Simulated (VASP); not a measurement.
# Ti3Sn (Pm-3m) in VASP: a series of runs

The runs below take Ti3Sn through single point, with r2SCAN.

All numbers are computed with VASP 6.6.1; they aren't measurements. Logs are shortened: lines on timing, memory, paths and dates and some standing lists are left out, and cuts for length are marked.

**1. The cell of the first run**

Symmetry: Pm-3m, No. 221, cubic system. Conventional cell: a = 4.157 Å, b = 4.157 Å, c = 4.157 Å, α = 90.00°, β = 90.00°, γ = 90.00°. Within 3.9 Å of Ti (site symmetry 4/mmm) lie 8 Ti at 2.94 Å and 4 Sn at 2.94 Å. Within 3.9 Å of Sn (site symmetry m-3m) lie 12 Ti at 2.94 Å.

**2. Single point, r2SCAN**

Contents of POSCAR:

```
Ti3Sn
1.0
    4.1569290000      0.0000000000      0.0000000000
    0.0000000000      4.1569290000      0.0000000000
    0.0000000000      0.0000000000      4.1569290000
Ti Sn
3 1
Direct
    0.5000000000      0.5000000000      0.0000000000
    0.5000000000      0.0000000000      0.5000000000
    0.0000000000      0.5000000000      0.5000000000
    0.0000000000      0.0000000000      0.0000000000
```

Contents of INCAR.step1:

```
SYSTEM = Ti3Sn
ALGO     = Normal         ! electronic algorithm
EDIFF    = 1E-4           ! SCF threshold, eV
ENCUT    = 520            ! plane-wave cutoff, eV
GGA      = PE             ! functional
ISMEAR   = 1              ! smearing method
LASPH    = .True.         ! aspherical terms in the spheres
LCHARG   = .False.        ! write CHGCAR
LREAL    = .False.        ! projectors in reciprocal space
LWAVE    = .True.         ! write WAVECAR
NBANDS   = 33             ! bands
NELM     = 60             ! most SCF steps
PREC     = Accurate       ! precision mode
SIGMA    = 0.5            ! smearing width, eV
```

Contents of INCAR.step2:

```
SYSTEM = Ti3Sn
ALGO     = Normal         ! electronic algorithm
EDIFF    = 1E-7           ! SCF threshold, eV
ENCUT    = 520            ! plane-wave cutoff, eV
ISIF     = 2              ! what is computed and relaxed
ISMEAR   = 1              ! smearing method
ISTART   = 1            
LASPH    = .True.         ! aspherical terms in the spheres
LCHARG   = .False.        ! write CHGCAR
LMIXTAU  = .True.       
LREAL    = .False.        ! projectors in reciprocal space
LWAVE    = .False.        ! write WAVECAR
METAGGA  = R2SCAN         ! meta-GGA
NBANDS   = 33             ! bands
NELM     = 60             ! most SCF steps
PREC     = Accurate       ! precision mode
SIGMA    = 0.5            ! smearing width, eV
```

Contents of KPOINTS:

```
k-points
0
Gamma
  5 5 5
  0 0 0
```

Potentials or basis: VASP PAW PBE potentials, release 64 (Ti_sv, Sn_d).

The run is started by

```bash
$ cat potpaw_PBE.64/Ti_sv/POTCAR potpaw_PBE.64/Sn_d/POTCAR > POTCAR
$ cp INCAR.step1 INCAR
$ mpirun -np 1 vasp_std > vasp.out
$ cp INCAR.step2 INCAR
$ mpirun -np 1 vasp_std > vasp.out
```

OUTCAR:

```text
SYSTEM = Ti3Sn
   EDIFF = 1E-7
   ENCUT = 520
   ISIF = 2
   ISMEAR = 1
   ISTART = 1
   LASPH = .True.
   LREAL = .False.
   METAGGA = R2SCAN
   NELM = 60
   PREC = Accurate

 ion  position               nearest neighbor table
   1  0.500  0.500  0.000-   4 2.94   4 2.94   4 2.94   4 2.94
   2  0.500  0.000  0.500-   4 2.94   4 2.94   4 2.94   4 2.94
   3  0.000  0.500  0.500-   4 2.94   4 2.94   4 2.94   4 2.94
   4  0.000  0.000  0.000-   1 2.94   2 2.94   3 2.94   2 2.94   3 2.94   1 2.94   3 2.94   3 2.94
                             1 2.94   2 2.94   2 2.94   1 2.94

  LATTYP: Found a simple cubic cell.
 ALAT       =     4.1569290000

  Lattice vectors:

 A1 = (   4.1569290000,   0.0000000000,   0.0000000000)
 A2 = (   0.0000000000,   4.1569290000,   0.0000000000)
 A3 = (   0.0000000000,   0.0000000000,   4.1569290000)

Analysis of symmetry for initial positions (statically):
=====================================================================
 Subroutine PRICEL returns:
 Original cell was already a primitive cell.

 Routine SETGRP: Setting up the symmetry group for a
 simple cubic supercell.

 Subroutine GETGRP returns: Found 48 space group operations
 (whereof 48 operations were pure point group operations)
 out of a pool of 48 trial point group operations.

The static configuration has the point symmetry O_h .

Analysis of symmetry for dynamics (positions and initial velocities):
=====================================================================
 Subroutine PRICEL returns:
 Original cell was already a primitive cell.

 Routine SETGRP: Setting up the symmetry group for a
 simple cubic supercell.

 Subroutine GETGRP returns: Found 48 space group operations
 (whereof 48 operations were pure point group operations)
 out of a pool of 48 trial point group operations.

The dynamic configuration has the point symmetry O_h .

 Subroutine INISYM returns: Found 48 space group operations
 (whereof 48 operations are pure point group operations),
 and found     1 'primitive' translations

----------------------------------------------------------------------------------------

                                     Primitive cell

  volume of cell :      71.8320

  direct lattice vectors                    reciprocal lattice vectors
     4.156929000  0.000000000  0.000000000     0.240562203  0.000000000  0.000000000
     0.000000000  4.156929000  0.000000000     0.000000000  0.240562203  0.000000000
     0.000000000  0.000000000  4.156929000     0.000000000  0.000000000  0.240562203

  length of vectors
     4.156929000  4.156929000  4.156929000     0.240562203  0.240562203  0.240562203

  position of ions in fractional coordinates (direct lattice)
     0.500000000  0.500000000  0.000000000
     0.500000000  0.000000000  0.500000000
     0.000000000  0.500000000  0.500000000
     0.000000000  0.000000000  0.000000000

  ion indices of the primitive-cell ions
   primitive index   ion index
                 1           1
                 2           2
                 3           3
                 4           4

----------------------------------------------------------------------------------------

 KPOINTS: k-points

Automatic generation of k-mesh.
 Grid dimensions read from file:
 generate k-points for:    5    5    5

 Generating k-lattice:

  Cartesian coordinates                     Fractional coordinates (reciprocal lattice)
     0.048112441  0.000000000  0.000000000     0.200000000  0.000000000  0.000000000
     0.000000000  0.048112441  0.000000000     0.000000000  0.200000000  0.000000000
     0.000000000  0.000000000  0.048112441     0.000000000  0.000000000  0.200000000

  Length of vectors
     0.048112441  0.048112441  0.048112441

  Shift w.r.t. Gamma in fractional coordinates (k-lattice)
     0.000000000  0.000000000  0.000000000

 Subroutine IBZKPT returns following result:
 ===========================================

 Found     10 irreducible k-points:

 Following reciprocal coordinates:
            Coordinates               Weight
  0.000000  0.000000  0.000000      1.000000
  0.200000  0.000000  0.000000      6.000000
  0.400000  0.000000  0.000000      6.000000
  0.200000  0.200000  0.000000     12.000000
  0.400000  0.200000  0.000000     24.000000
  0.400000  0.400000  0.000000     12.000000
  0.200000  0.200000  0.200000      8.000000
  0.400000  0.200000  0.200000     24.000000
  0.400000  0.400000  0.200000     24.000000
  0.400000  0.400000  0.400000      8.000000
   k-points           NKPTS =     10   k-points in BZ     NKDIM =     10   number of bands    NBANDS=     33
   number of dos      NEDOS =    301   number of ions     NIONS =      4
   total plane-waves  NPLWV =  32768
   dimension x,y,z NGX =    32 NGY =   32 NGZ =   32
   dimension x,y,z NGXF=    64 NGYF=   64 NGZF=   64
   ions per type =               3   1
   NGX,Y,Z   is equivalent  to a cutoff of  12.80, 12.80, 12.80 a.u.
   NGXF,Y,Z  is equivalent  to a cutoff of  25.60, 25.60, 25.60 a.u.
 SYSTEM =  Ti3Sn
   PREC   = accura    normal or accurate (medium, high low for compatibility)
   ISTART =      1    job   : 0-new  1-cont  2-samecut
   ICHARG =      0    charge: 1-file 2-atom 10-const
   ISPIN  =      1    spin polarized calculation?
   LNONCOLLINEAR =      F non collinear calculations
   LSORBIT =      F    spin-orbit coupling
   LASPH  =      T    aspherical Exc in radial PAW
   ENCUT  =  520.0 eV  38.22 Ry    6.18 a.u.   7.73  7.73  7.73*2*pi/ulx,y,z
   NELM   =     60;   NELMIN=  2; NELMDL=  0     # of ELM steps
   EDIFF  = 0.1E-06   stopping-criterion for ELM
   LREAL  =      F    real-space projection
   EDIFFG = 0.1E-05   stopping-criterion for IOM
   NSW    =      0    number of steps for IOM
   IBRION =     -1    ionic relax: 0-MD 1-quasi-New 2-CG
   NFREE  =      0    steps in history (QN), initial steepest desc. (CG)
   ISIF   =      2    stress and relaxation
   ISYM   =      2    0-nonsym 1-usesym 2-fastsym
   POTIM  = 0.5000    time-step for ionic-motion
   TEBEG  =    0.0;   TEEND  =   0.0 temperature during run
   PSTRESS=    0.0 pullay stress
   NELECT =      50.0000    total number of electrons
   NUPDOWN=      -1.0000    fix difference up-down
   EMIN   =  10.00;   EMAX   =-10.00  energy-range for DOS
   EFERMI =   0.00;   METHOD = LEGACY
   ISMEAR =     1;   SIGMA  =   0.50  broadening in eV -4-tet -1-fermi 0-gaus
   EFERMI_NEDOS =   21; number of points for ismear=-14 and -15
   IALGO  =     38    algorithm
   IMIX   =      4    mixing-type and parameters
     AMIX     =   0.40;   BMIX     =  1.00
     AMIX_MAG =   1.60;   BMIX_MAG =  1.00
  volume/ion in A,a.u.               =      17.96       121.19
  Fermi-wavevector in a.u.,A,eV,Ry     =   1.450860  2.741728 28.640199  2.104995
  Thomas-Fermi vector in A             =   2.568424
   LORBIT       =      0    0 simple, 1 ext, 2 COOP (PROOUT), +10 PAW based schemes
   METAGGA = R2SCAN    functional components
   LHFCALC =     F    Hartree Fock is set to
   AEXX    =    0.0000 exact exchange contribution
   IVDW    =     0    specifies the selected vdW correction
   LEPSILON=     F    determine dielectric tensor
   LRPA    =     F    only Hartree local field effects (RPA)
 non-spin polarized calculation
 Methfessel and Paxton  Order N= 1 SIGMA  =   0.50
  energy-cutoff  :      520.00
  volume of cell :       71.83
 maximum number of plane-waves:      1951
 NGX is ok and might be reduce to    32
   NGX = 15   NGY = 15   NGZ = 15

 number of electron      49.9999975 magnetization

 Free energy of the ion-electron system (eV)
  ---------------------------------------------------
  ext. energy  EPLUGINS =         0.00000000
  ---------------------------------------------------
  free energy    TOTEN  =       -64.76732320 eV

  energy without entropy =      -64.73730840  energy(sigma->0) =      -64.75731827

 E-fermi :   9.3724     XC(G=0): -12.5992

 val. band max:        9.3095306173   @ k =   0.4000   0.2000   0.2000
 cond. band min:       9.4123333156   @ k =   0.4000   0.4000   0.4000
 fundamental gap:      0.1028026983
 Fermi energy:         9.3724400624

 k-point     1 :       0.0000    0.0000    0.0000
  band No.  band energies     occupation
      1     -49.7610      2.00000
      2     -49.6476      2.00000
      3     -49.6476      2.00000
      4     -25.1505      2.00000
      5     -25.1505      2.00000
      6     -25.1505      2.00000
[... 25 lines left out ...]
     32      12.5034     -0.00000
     33      12.8113     -0.00000

 k-point     2 :       0.2000    0.0000    0.0000
  band No.  band energies     occupation
      1     -49.7514      2.00000
      2     -49.6571      2.00000
      3     -49.6475      2.00000
      4     -25.1296      2.00000
      5     -25.1296      2.00000
      6     -25.1244      2.00000
[... 25 lines left out ...]
     32      12.4014     -0.00000
     33      12.5647     -0.00000

 k-point     3 :       0.4000    0.0000    0.0000
  band No.  band energies     occupation
      1     -49.7292      2.00000
      2     -49.6791      2.00000
      3     -49.6473      2.00000
      4     -25.0841      2.00000
      5     -25.0841      2.00000
      6     -25.0711      2.00000
[... 25 lines left out ...]
     32      11.5859     -0.00000
     33      12.5570     -0.00000

 k-point     4 :       0.2000    0.2000    0.0000
  band No.  band energies     occupation
      1     -49.7426      2.00000
      2     -49.6605      2.00000
      3     -49.6526      2.00000
      4     -25.1478      2.00000
      5     -25.1092      2.00000
      6     -25.0787      2.00000
[... 25 lines left out ...]
     32      12.1426     -0.00000
     33      12.3462     -0.00000

 k-point     5 :       0.4000    0.2000    0.0000
  band No.  band energies     occupation
      1     -49.7218      2.00000
      2     -49.6792      2.00000
      3     -49.6544      2.00000
      4     -25.1356      2.00000
      5     -25.0647      2.00000
      6     -25.0559      2.00000
[... 25 lines left out ...]
     32      11.8414     -0.00000
     33      12.2073     -0.00000

 k-point     6 :       0.4000    0.4000    0.0000
  band No.  band energies     occupation
      1     -49.7034      2.00000
      2     -49.6813      2.00000
      3     -49.6701      2.00000
      4     -25.1887      2.00000
      5     -25.0307      2.00000
      6     -25.0259      2.00000
[... 25 lines left out ...]
     32      11.5495     -0.00000
     33      11.7619     -0.00000

 k-point     7 :       0.2000    0.2000    0.2000
  band No.  band energies     occupation
      1     -49.7346      2.00000
      2     -49.6604      2.00000
      3     -49.6604      2.00000
      4     -25.1645      2.00000
      5     -25.0905      2.00000
      6     -25.0904      2.00000
[... 25 lines left out ...]
     32      11.9493     -0.00000
     33      11.9493     -0.00000

 k-point     8 :       0.4000    0.2000    0.2000
  band No.  band energies     occupation
      1     -49.7156      2.00000
      2     -49.6792      2.00000
      3     -49.6602      2.00000
      4     -25.1507      2.00000
      5     -25.1076      2.00000
      6     -25.1021      2.00000
[... 25 lines left out ...]
     32      11.8583     -0.00000
     33      11.9861     -0.00000

 k-point     9 :       0.4000    0.4000    0.2000
  band No.  band energies     occupation
      1     -49.7001      2.00000
      2     -49.6812      2.00000
      3     -49.6731      2.00000
      4     -25.1880      2.00000
      5     -25.1297      2.00000
      6     -25.1166      2.00000
[... 25 lines left out ...]
     32      11.5778     -0.00000
     33      11.7288     -0.00000

 k-point    10 :       0.4000    0.4000    0.4000
  band No.  band energies     occupation
      1     -49.6918      2.00000
      2     -49.6810      2.00000
      3     -49.6810      2.00000
      4     -25.1908      2.00000
      5     -25.1811      2.00000
      6     -25.1811      2.00000
[... 25 lines left out ...]
     32      11.5812     -0.00000
     33      11.5812     -0.00000

------------------------ aborting loop because EDIFF is reached ----------------------------------------

  FORCE on cell =-STRESS in cart. coord.  units (eV):
  Direction    XX          YY          ZZ          XY          YZ          ZX
  --------------------------------------------------------------------------------------
  -------------------------------------------------------------------------------------
  Total        0.0779335      0.0779335      0.0779335     -0.0000000     -0.0000000      0.0000000
  in kB        1.7382698      1.7382698      1.7382698     -0.0000000     -0.0000000      0.0000000
  external PRESSURE =       1.7382698 kB  Pullay stress =       0.0000000 kB

 VOLUME and BASIS-vectors are now :
 -----------------------------------------------------------------------------
  energy-cutoff  :      520.00
  volume of cell :       71.83
      direct lattice vectors                 reciprocal lattice vectors
     4.156929000  0.000000000  0.000000000     0.240562203  0.000000000  0.000000000
     0.000000000  4.156929000  0.000000000     0.000000000  0.240562203  0.000000000
     0.000000000  0.000000000  4.156929000     0.000000000  0.000000000  0.240562203

 POSITION                                       TOTAL-FORCE (eV/Angst)
 -----------------------------------------------------------------------------------
      2.07846      2.07846      0.00000         0.000000      0.000000      0.000000
      2.07846      0.00000      2.07846         0.000000      0.000000      0.000000
      0.00000      2.07846      2.07846         0.000000      0.000000      0.000000
      0.00000      0.00000      0.00000         0.000000      0.000000      0.000000
 -----------------------------------------------------------------------------------
    total drift:                                0.000000     -0.000000     -0.000000

  FREE ENERGIE OF THE ION-ELECTRON SYSTEM (eV)
  ---------------------------------------------------
  free  energy   TOTEN  =       -64.7673232031 eV

  energy  without entropy=      -64.7373084011  energy(sigma->0) =      -64.75731827
```

Wall time 3.3 min (1 thread of Intel Xeon 8259CL, shared host); peak memory 0.19 GiB.

What came out:

* Free energy: -64.7673 eV
* Pressure: 0.2 GPa
* Band gap on the k mesh: zero (bands 25 and 26 overlap by 0.77 eV)

Levels at points of the mesh, in eV from the Fermi level:
| k point | band 22 | band 23 | band 24 | band 25 | band 26 | band 27 | band 28 | band 29 |
| --- | --- | --- | --- | --- | --- | --- | --- | --- |
| (0.00, 0.00, 0.00) | -1.14 | -1.14 | -1.14 | -0.51 | -0.51 | -0.51 | 1.72 | 1.72 |

Caveat: so wide a smearing shifts energies and pressures; the PAW data sets were made with another functional, which shifts forces and pressure a little; spin-orbit coupling is left out, which moves the levels of the heavy elements.

**3. Single point, r2SCAN**

POSCAR is that of step 2.

Contents of INCAR.step1:

```
SYSTEM = Ti3Sn
PREC     = Accurate       ! precision mode
ENCUT    = 520            ! plane-wave cutoff, eV
ISMEAR   = 1              ! smearing method
SIGMA    = 0.3            ! smearing width, eV
LREAL    = .False.        ! projectors in reciprocal space
LASPH    = .True.         ! aspherical terms in the spheres
NELM     = 60             ! most SCF steps
NBANDS   = 33             ! bands
GGA      = PE             ! functional
ALGO     = Normal         ! electronic algorithm
EDIFF    = 1E-4           ! SCF threshold, eV
LWAVE    = .True.         ! write WAVECAR
LCHARG   = .False.        ! write CHGCAR
```

Contents of INCAR.step2:

```
SYSTEM = Ti3Sn
PREC     = Accurate       ! precision mode
ENCUT    = 520            ! plane-wave cutoff, eV
EDIFF    = 1E-6           ! SCF threshold, eV
ISMEAR   = 1              ! smearing method
SIGMA    = 0.3            ! smearing width, eV
LREAL    = .False.        ! projectors in reciprocal space
LASPH    = .True.         ! aspherical terms in the spheres
NELM     = 60             ! most SCF steps
ALGO     = Normal         ! electronic algorithm
ISIF     = 2              ! what is computed and relaxed
LWAVE    = .False.        ! write WAVECAR
LCHARG   = .True.         ! write CHGCAR
METAGGA  = R2SCAN         ! meta-GGA
LMIXTAU  = .True.       
LELF     = .True.         ! ELF
LVHAR    = .True.       
NBANDS   = 33             ! bands
ISTART   = 1
```

Contents of KPOINTS:

```
regular mesh
0
Gamma
  5 5 5
  0 0 0
```

Potentials or basis: VASP PAW PBE potentials, release 64 (Ti_sv, Sn_d).

The run is started by

```bash
$ cat potpaw_PBE.64/Ti_sv/POTCAR potpaw_PBE.64/Sn_d/POTCAR > POTCAR
$ cp INCAR.step1 INCAR
$ mpirun -np 1 vasp_std > vasp.out
$ cp INCAR.step2 INCAR
$ mpirun -np 1 vasp_std > vasp.out
```

It took 2.9 min on 1 thread of Intel Xeon 8259CL, shared host; peak memory 0.19 GiB.

Results (log left out):

```
Free energy            : -64.7564 eV
Pressure               : 0.3 GPa
Band gap on the k mesh : zero (bands 25 and 26 overlap by 0.77 eV)
```

Levels at points of the mesh, in eV from the Fermi level:
```
           k point  band 23  band 24  band 25  band 26  band 27  band 28
(0.00, 0.00, 0.00)    -1.18    -1.18    -0.55    -0.55    -0.55     1.67
```

Caveat: so wide a smearing shifts energies and pressures; the PAW data sets were made with another functional, which shifts forces and pressure a little; spin-orbit coupling is left out, which moves the levels of the heavy elements.

**4. Single point, r2SCAN**

POSCAR is that of step 3.

Contents of INCAR.step1:

```
  PREC = Accurate
  ENCUT = 520
  ISMEAR = 1
  SIGMA = 0.2
  LREAL = False
  LASPH = True
  NELM = 100
  NBANDS = 33
  GGA = PE
  ALGO = Normal
  EDIFF = 1E-4
  LWAVE = True
  LCHARG = False
```

Contents of INCAR.step2:

```
  PREC = Accurate
  ENCUT = 520
  EDIFF = 1E-6
  ISMEAR = 1
  SIGMA = 0.2
  LREAL = False
  LASPH = True
  NELM = 100
  ALGO = Normal
  ISIF = 2
  LWAVE = False
  LCHARG = False
  METAGGA = R2SCAN
  LMIXTAU = True
  NBANDS = 33
  ISTART = 1
```

Contents of KPOINTS:

```
Automatic mesh
0
Gamma
  5 5 5
```

The run is started by

```bash
$ cat potpaw_PBE.64/Ti_sv/POTCAR potpaw_PBE.64/Sn_d/POTCAR > POTCAR
$ cp INCAR.step1 INCAR
$ mpirun -np 1 vasp_std > vasp.out
$ cp INCAR.step2 INCAR
$ mpirun -np 1 vasp_std > vasp.out
```

Run time: 2.7 min. Hardware: 1 thread of Intel Xeon 8259CL, shared host; peak memory 0.19 GiB.

The run converged. Its results:

```
Free energy            : -64.7487 eV
Pressure               : 0.2 GPa
Band gap on the k mesh : zero (bands 25 and 26 overlap by 0.77 eV)
```

Levels at points of the mesh, in eV from the Fermi level:
```
           k point  band 21  band 22  band 23  band 24  band 25  band 26  band 27  band 28  band 29  band 30
(0.00, 0.00, 0.00)    -1.82    -1.20    -1.20    -1.20    -0.57    -0.57    -0.57     1.65     1.65     1.65
```

Caveat: the PAW data sets were made with another functional, which shifts forces and pressure a little; spin-orbit coupling is left out, which moves the levels of the heavy elements.

(Continued in part 2 of 2.)

The gap in the log of VASP goes by the Fermi energy; the results here count the filled bands.